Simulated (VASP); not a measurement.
# CdAg in VASP: single point with PBEsol+D4

Aim: the single point of CdAg with PBEsol+D4.

All numbers are computed with VASP 6.6.1; they aren't measurements. Logs are shortened: lines on timing, memory, paths and dates and some standing lists are left out, and cuts for length are marked.

## (1) The cell of the first run

The cell holds a slab with vacuum, 6 atoms: a = 3.330 Å, b = 3.330 Å, c = 24.325 Å, α = 90.00°, β = 90.00°, γ = 90.00°.

## (2) Single point, PBEsol+D4

INCAR

```
PREC = Accurate
ENCUT = 400
EDIFF = 1E-6
ISMEAR = 0
SIGMA = 0.1
LREAL = F
LASPH = T
NELM = 120
ALGO = Normal
ISIF = 2
LWAVE = F
LCHARG = F
LDIPOL = T
IDIPOL = 3
DIPOL = 0.5 0.5 0.500
GGA = PS
IVDW = 13
NBANDS = 44
GGA_COMPAT = F
NELMDL = -8
```

KPOINTS

```
regular mesh
0
Gamma
  5 5 1
```

POSCAR

```
CdAg
1.0
    3.3300000000      0.0000000000      0.0000000000
    0.0000000000      3.3300000000      0.0000000000
    0.0000000000      0.0000000000     24.3250000000
Cd Ag
3 3
Direct
    0.5000000000      0.5000000000      0.3973278520
    0.5000000000      0.5000000000      0.5342240493
    0.5000000000      0.5000000000      0.6711202467
    0.0000000000      0.0000000000      0.3288797533
    0.0000000000      0.0000000000      0.4657759507
    0.0000000000      0.0000000000      0.6026721480
```

Potentials or basis: VASP PAW PBE potentials, release 64 (Cd, Ag).

The run is started by

```console
cat potpaw_PBE.64/Cd/POTCAR potpaw_PBE.64/Ag/POTCAR > POTCAR
mpirun -np 1 vasp_std > vasp.out
```

OUTCAR:

```text
PREC = Accurate
   ENCUT = 400
   EDIFF = 1E-6
   ISMEAR = 0
   LREAL = F
   LASPH = T
   NELM = 120
   ISIF = 2
   GGA = PS
   IVDW = 13
   NELMDL = -8

 ion  position               nearest neighbor table
   1  0.500  0.500  0.397-   4 2.88   4 2.88   4 2.88   4 2.88   5 2.88   5 2.88   5 2.88   5 2.88
                             2 3.33
   2  0.500  0.500  0.534-   5 2.88   5 2.88   5 2.88   5 2.88   6 2.88   6 2.88   6 2.88   6 2.88
                             1 3.33   3 3.33
   3  0.500  0.500  0.671-   6 2.88   6 2.88   6 2.88   6 2.88   2 3.33
   4  0.000  0.000  0.329-   1 2.88   1 2.88   1 2.88   1 2.88   5 3.33
   5  0.000  0.000  0.466-   2 2.88   2 2.88   2 2.88   2 2.88   1 2.88   1 2.88   1 2.88   1 2.88
                             6 3.33   4 3.33
   6  0.000  0.000  0.603-   3 2.88   3 2.88   3 2.88   3 2.88   2 2.88   2 2.88   2 2.88   2 2.88
                             5 3.33

  LATTYP: Found a simple tetragonal cell.
 ALAT       =     3.3300000000
 C/A-ratio  =     7.3048048048

  Lattice vectors:

 A1 = (   3.3300000000,   0.0000000000,   0.0000000000)
 A2 = (   0.0000000000,   3.3300000000,   0.0000000000)
 A3 = (   0.0000000000,   0.0000000000,  24.3250000000)

Analysis of symmetry for initial positions (statically):
=====================================================================
 Subroutine PRICEL returns:
 Original cell was already a primitive cell.

 Routine SETGRP: Setting up the symmetry group for a
 simple tetragonal supercell.

 Subroutine GETGRP returns: Found  8 space group operations
 (whereof  8 operations were pure point group operations)
 out of a pool of 16 trial point group operations.

The static configuration has the point symmetry C_4v.

Analysis of symmetry for dynamics (positions and initial velocities):
=====================================================================
 Subroutine PRICEL returns:
 Original cell was already a primitive cell.

 Routine SETGRP: Setting up the symmetry group for a
 simple tetragonal supercell.

 Subroutine GETGRP returns: Found  8 space group operations
 (whereof  8 operations were pure point group operations)
 out of a pool of 16 trial point group operations.

The dynamic configuration has the point symmetry C_4v.

 Subroutine INISYM returns: Found  8 space group operations
 (whereof  8 operations are pure point group operations),
 and found     1 'primitive' translations

----------------------------------------------------------------------------------------

                                     Primitive cell

  volume of cell :     269.7375

  direct lattice vectors                    reciprocal lattice vectors
     3.330000000  0.000000000  0.000000000     0.300300300  0.000000000  0.000000000
     0.000000000  3.330000000  0.000000000     0.000000000  0.300300300  0.000000000
     0.000000000  0.000000000 24.325000000     0.000000000  0.000000000  0.041109969

  length of vectors
     3.330000000  3.330000000 24.325000000     0.300300300  0.300300300  0.041109969

  position of ions in fractional coordinates (direct lattice)
     0.500000000  0.500000000  0.397327852
     0.500000000  0.500000000  0.534224049
     0.500000000  0.500000000  0.671120247
     0.000000000  0.000000000  0.328879753
     0.000000000  0.000000000  0.465775951
     0.000000000  0.000000000  0.602672148

  ion indices of the primitive-cell ions
   primitive index   ion index
                 1           1
                 2           2
                 3           3
                 4           4
                 5           5
                 6           6

----------------------------------------------------------------------------------------

 KPOINTS: regular mesh

Automatic generation of k-mesh.
 Grid dimensions read from file:
 generate k-points for:    5    5    1

 Generating k-lattice:

  Cartesian coordinates                     Fractional coordinates (reciprocal lattice)
     0.060060060  0.000000000  0.000000000     0.200000000  0.000000000  0.000000000
     0.000000000  0.060060060  0.000000000     0.000000000  0.200000000  0.000000000
     0.000000000  0.000000000  0.041109969     0.000000000  0.000000000  1.000000000

  Length of vectors
     0.060060060  0.060060060  0.041109969

  Shift w.r.t. Gamma in fractional coordinates (k-lattice)
     0.000000000  0.000000000  0.000000000

 Subroutine IBZKPT returns following result:
 ===========================================

 Found      6 irreducible k-points:

 Following reciprocal coordinates:
            Coordinates               Weight
  0.000000  0.000000  0.000000      1.000000
  0.200000  0.000000  0.000000      4.000000
  0.400000  0.000000  0.000000      4.000000
  0.200000  0.200000  0.000000      4.000000
  0.400000  0.200000  0.000000      8.000000
  0.400000  0.400000  0.000000      4.000000
   k-points           NKPTS =      6   k-points in BZ     NKDIM =      6   number of bands    NBANDS=     44
   number of dos      NEDOS =    301   number of ions     NIONS =      6
   total plane-waves  NPLWV =  92160
   dimension x,y,z NGX =    24 NGY =   24 NGZ =  160
   dimension x,y,z NGXF=    48 NGYF=   48 NGZF=  320
   ions per type =               3   3
   NGX,Y,Z   is equivalent  to a cutoff of  11.98, 11.98, 10.93 a.u.
   NGXF,Y,Z  is equivalent  to a cutoff of  23.96, 23.96, 21.87 a.u.
 SYSTEM =  unknown system
   PREC   = accura    normal or accurate (medium, high low for compatibility)
   ISTART =      0    job   : 0-new  1-cont  2-samecut
   ICHARG =      2    charge: 1-file 2-atom 10-const
   ISPIN  =      1    spin polarized calculation?
   LNONCOLLINEAR =      F non collinear calculations
   LSORBIT =      F    spin-orbit coupling
   LASPH  =      T    aspherical Exc in radial PAW
   ENCUT  =  400.0 eV  29.40 Ry    5.42 a.u.   5.43  5.43 39.67*2*pi/ulx,y,z
   NELM   =    120;   NELMIN=  2; NELMDL= -8     # of ELM steps
   EDIFF  = 0.1E-05   stopping-criterion for ELM
   LREAL  =      F    real-space projection
   EDIFFG = 0.1E-04   stopping-criterion for IOM
   NSW    =      0    number of steps for IOM
   IBRION =     -1    ionic relax: 0-MD 1-quasi-New 2-CG
   NFREE  =      0    steps in history (QN), initial steepest desc. (CG)
   ISIF   =      2    stress and relaxation
   ISYM   =      2    0-nonsym 1-usesym 2-fastsym
   POTIM  = 0.5000    time-step for ionic-motion
   TEBEG  =    0.0;   TEEND  =   0.0 temperature during run
   PSTRESS=    0.0 pullay stress
   NELECT =      69.0000    total number of electrons
   NUPDOWN=      -1.0000    fix difference up-down
   EMIN   =  10.00;   EMAX   =-10.00  energy-range for DOS
   EFERMI =   0.00;   METHOD = LEGACY
   ISMEAR =     0;   SIGMA  =   0.10  broadening in eV -4-tet -1-fermi 0-gaus
   EFERMI_NEDOS =   21; number of points for ismear=-14 and -15
   IALGO  =     38    algorithm
   IMIX   =      4    mixing-type and parameters
     AMIX     =   0.40;   BMIX     =  1.00
     AMIX_MAG =   1.60;   BMIX_MAG =  1.00
  volume/ion in A,a.u.               =      44.96       303.38
  Fermi-wavevector in a.u.,A,eV,Ry     =   1.039228  1.963856 14.694216  1.079994
  Thomas-Fermi vector in A             =   2.173748
   LORBIT       =      0    0 simple, 1 ext, 2 COOP (PROOUT), +10 PAW based schemes
   GGA     = PS    functional components
   LHFCALC =     F    Hartree Fock is set to
   AEXX    =    0.0000 exact exchange contribution
   IVDW    =    13    specifies the selected vdW correction
   LEPSILON=     F    determine dielectric tensor
   LRPA    =     F    only Hartree local field effects (RPA)
 non-spin polarized calculation
 Gauss-broadening in eV      SIGMA  =   0.10
  energy-cutoff  :      400.00
  volume of cell :      269.74
 maximum number of plane-waves:      4951
 NGX is ok and might be reduce to    24
   NGX = 11   NGY = 11   NGZ = 79

 dipolmoment           0.000000      0.000000      0.008533 electrons x Angstroem

 number of electron      69.0000024 magnetization

 dipolmoment           0.000000      0.000000     -0.021097 electrons x Angstroem

 Free energy of the ion-electron system (eV)
  ---------------------------------------------------
  ext. energy  EPLUGINS =         0.00000000
  ---------------------------------------------------
  free energy    TOTEN  =       -12.30183829 eV

  energy without entropy =      -12.27584701  energy(sigma->0) =      -12.28884265

 E-fermi :  -0.0006     XC(G=0):  -5.7477

 val. band max:       -0.0218777103   @ k =   0.4000   0.2000   0.0000
 cond. band min:       0.2101431099   @ k =   0.4000   0.4000   0.0000
 fundamental gap:      0.2320208202
 Fermi energy:        -0.0006209470

 k-point     1 :       0.0000    0.0000    0.0000
  band No.  band energies     occupation
      1      -9.2990      2.00000
      2      -9.2527      2.00000
      3      -9.1402      2.00000
      4      -9.0770      2.00000
      5      -8.9918      2.00000
      6      -8.8728      2.00000
[... 36 lines left out ...]
     43       6.4080      0.00000
     44       7.0369      0.00000

 k-point     2 :       0.2000    0.0000    0.0000
  band No.  band energies     occupation
      1      -9.2142      2.00000
      2      -9.0959      2.00000
      3      -9.0657      2.00000
      4      -9.0193      2.00000
      5      -8.9704      2.00000
      6      -8.8322      2.00000
[... 36 lines left out ...]
     43       6.0450      0.00000
     44       6.5564      0.00000

 k-point     3 :       0.4000    0.0000    0.0000
  band No.  band energies     occupation
      1      -9.2668      2.00000
      2      -9.1264      2.00000
      3      -9.0224      2.00000
      4      -8.9917      2.00000
      5      -8.9634      2.00000
      6      -8.8852      2.00000
[... 36 lines left out ...]
     43       6.3457      0.00000
     44       6.5757      0.00000

 k-point     4 :       0.2000    0.2000    0.0000
  band No.  band energies     occupation
      1      -9.0755      2.00000
      2      -9.0240      2.00000
      3      -8.9886      2.00000
      4      -8.9091      2.00000
      5      -8.8574      2.00000
      6      -8.8421      2.00000
[... 36 lines left out ...]
     43       5.2865      0.00000
     44       5.5912      0.00000

 k-point     5 :       0.4000    0.2000    0.0000
  band No.  band energies     occupation
      1      -9.1984      2.00000
      2      -9.0485      2.00000
      3      -8.9928      2.00000
      4      -8.9462      2.00000
      5      -8.9147      2.00000
      6      -8.9024      2.00000
[... 36 lines left out ...]
     43       5.9890      0.00000
     44       6.1510      0.00000

 k-point     6 :       0.4000    0.4000    0.0000
  band No.  band energies     occupation
      1      -9.2665      2.00000
      2      -9.1295      2.00000
      3      -9.0751      2.00000
      4      -9.0651      2.00000
      5      -8.9642      2.00000
      6      -8.9586      2.00000
[... 36 lines left out ...]
     43       4.8753      0.00000
     44       5.1530      0.00000

------------------------ aborting loop because EDIFF is reached ----------------------------------------

 vacuum level on the upper side and lower side of the slab       (xc-potential included)        -0.398        -0.066

  DFT-D4 for vdW energy calculation

  Edisp (eV):   -1.30310

  FORCE on cell =-STRESS in cart. coord.  units (eV):
  Direction    XX          YY          ZZ          XY          YZ          ZX
  --------------------------------------------------------------------------------------
  -------------------------------------------------------------------------------------
  Total      -4.17310    -4.17310    -4.19430     0.00000     0.00000     0.00000
  in kB     -24.78723   -24.78723   -24.91314     0.00000     0.00000     0.00000
  external pressure =      -24.83 kB  Pullay stress =        0.00 kB

 VOLUME and BASIS-vectors are now :
 -----------------------------------------------------------------------------
  energy-cutoff  :      400.00
  volume of cell :      269.74
      direct lattice vectors                 reciprocal lattice vectors
     3.330000000  0.000000000  0.000000000     0.300300300  0.000000000  0.000000000
     0.000000000  3.330000000  0.000000000     0.000000000  0.300300300  0.000000000
     0.000000000  0.000000000 24.325000000     0.000000000  0.000000000  0.041109969

 POSITION                                       TOTAL-FORCE (eV/Angst)
 -----------------------------------------------------------------------------------
      1.66500      1.66500      9.66500         0.000000     -0.000000     -0.108043
      1.66500      1.66500     12.99500         0.000000      0.000000     -0.006622
      1.66500      1.66500     16.32500         0.000000      0.000000     -0.505070
      0.00000      0.00000      8.00000         0.000000      0.000000      0.499839
      0.00000      0.00000     11.33000         0.000000      0.000000      0.021026
      0.00000      0.00000     14.66000         0.000000      0.000000      0.098869
 -----------------------------------------------------------------------------------
    total drift:                                0.000000      0.000000     -0.000006

  FREE ENERGIE OF THE ION-ELECTRON SYSTEM (eV)
  ---------------------------------------------------
  free  energy   TOTEN  =       -13.6049393259 eV

  energy  without entropy=      -13.5789480466  energy(sigma->0) =      -13.59194369

 vacuum level on the upper side and lower side of the slab         3.616         3.967
```

It took 91 s on 1 thread of Intel Xeon 8481C, shared host; peak memory 0.3 GiB.

Results:

```
Free energy                : -13.6049 eV
Largest force              : 0.505 eV/Å
Band gap on the k mesh     : zero (an odd number of electrons rules out a gap without spin polarisation)
Dispersion energy per atom : -0.217 eV
```

Forces in eV/Å, atoms in the order of the input:
```
Cd   0.000  0.000 -0.108
Cd   0.000  0.000 -0.007
Cd   0.000  0.000 -0.505
Ag   0.000  0.000  0.500
Ag   0.000  0.000  0.021
Ag   0.000  0.000  0.099
```

Levels at points of the mesh, in eV from the Fermi level:
```tsv
k point	band 32	band 33	band 34	band 35	band 36	band 37	band 38	band 39
(0.00, 0.00, 0.00)	-4.01	-3.84	-2.48	-0.65	1.33	3.04	3.92	4.27
```

Caveat: the k points lie up to 0.38 Å⁻¹ apart, too coarse for converged energies and pressures of a metal; the PAW data sets were made with another functional, which shifts forces and pressure a little.

The gap in the log of VASP goes by the Fermi energy; the results here count the filled bands.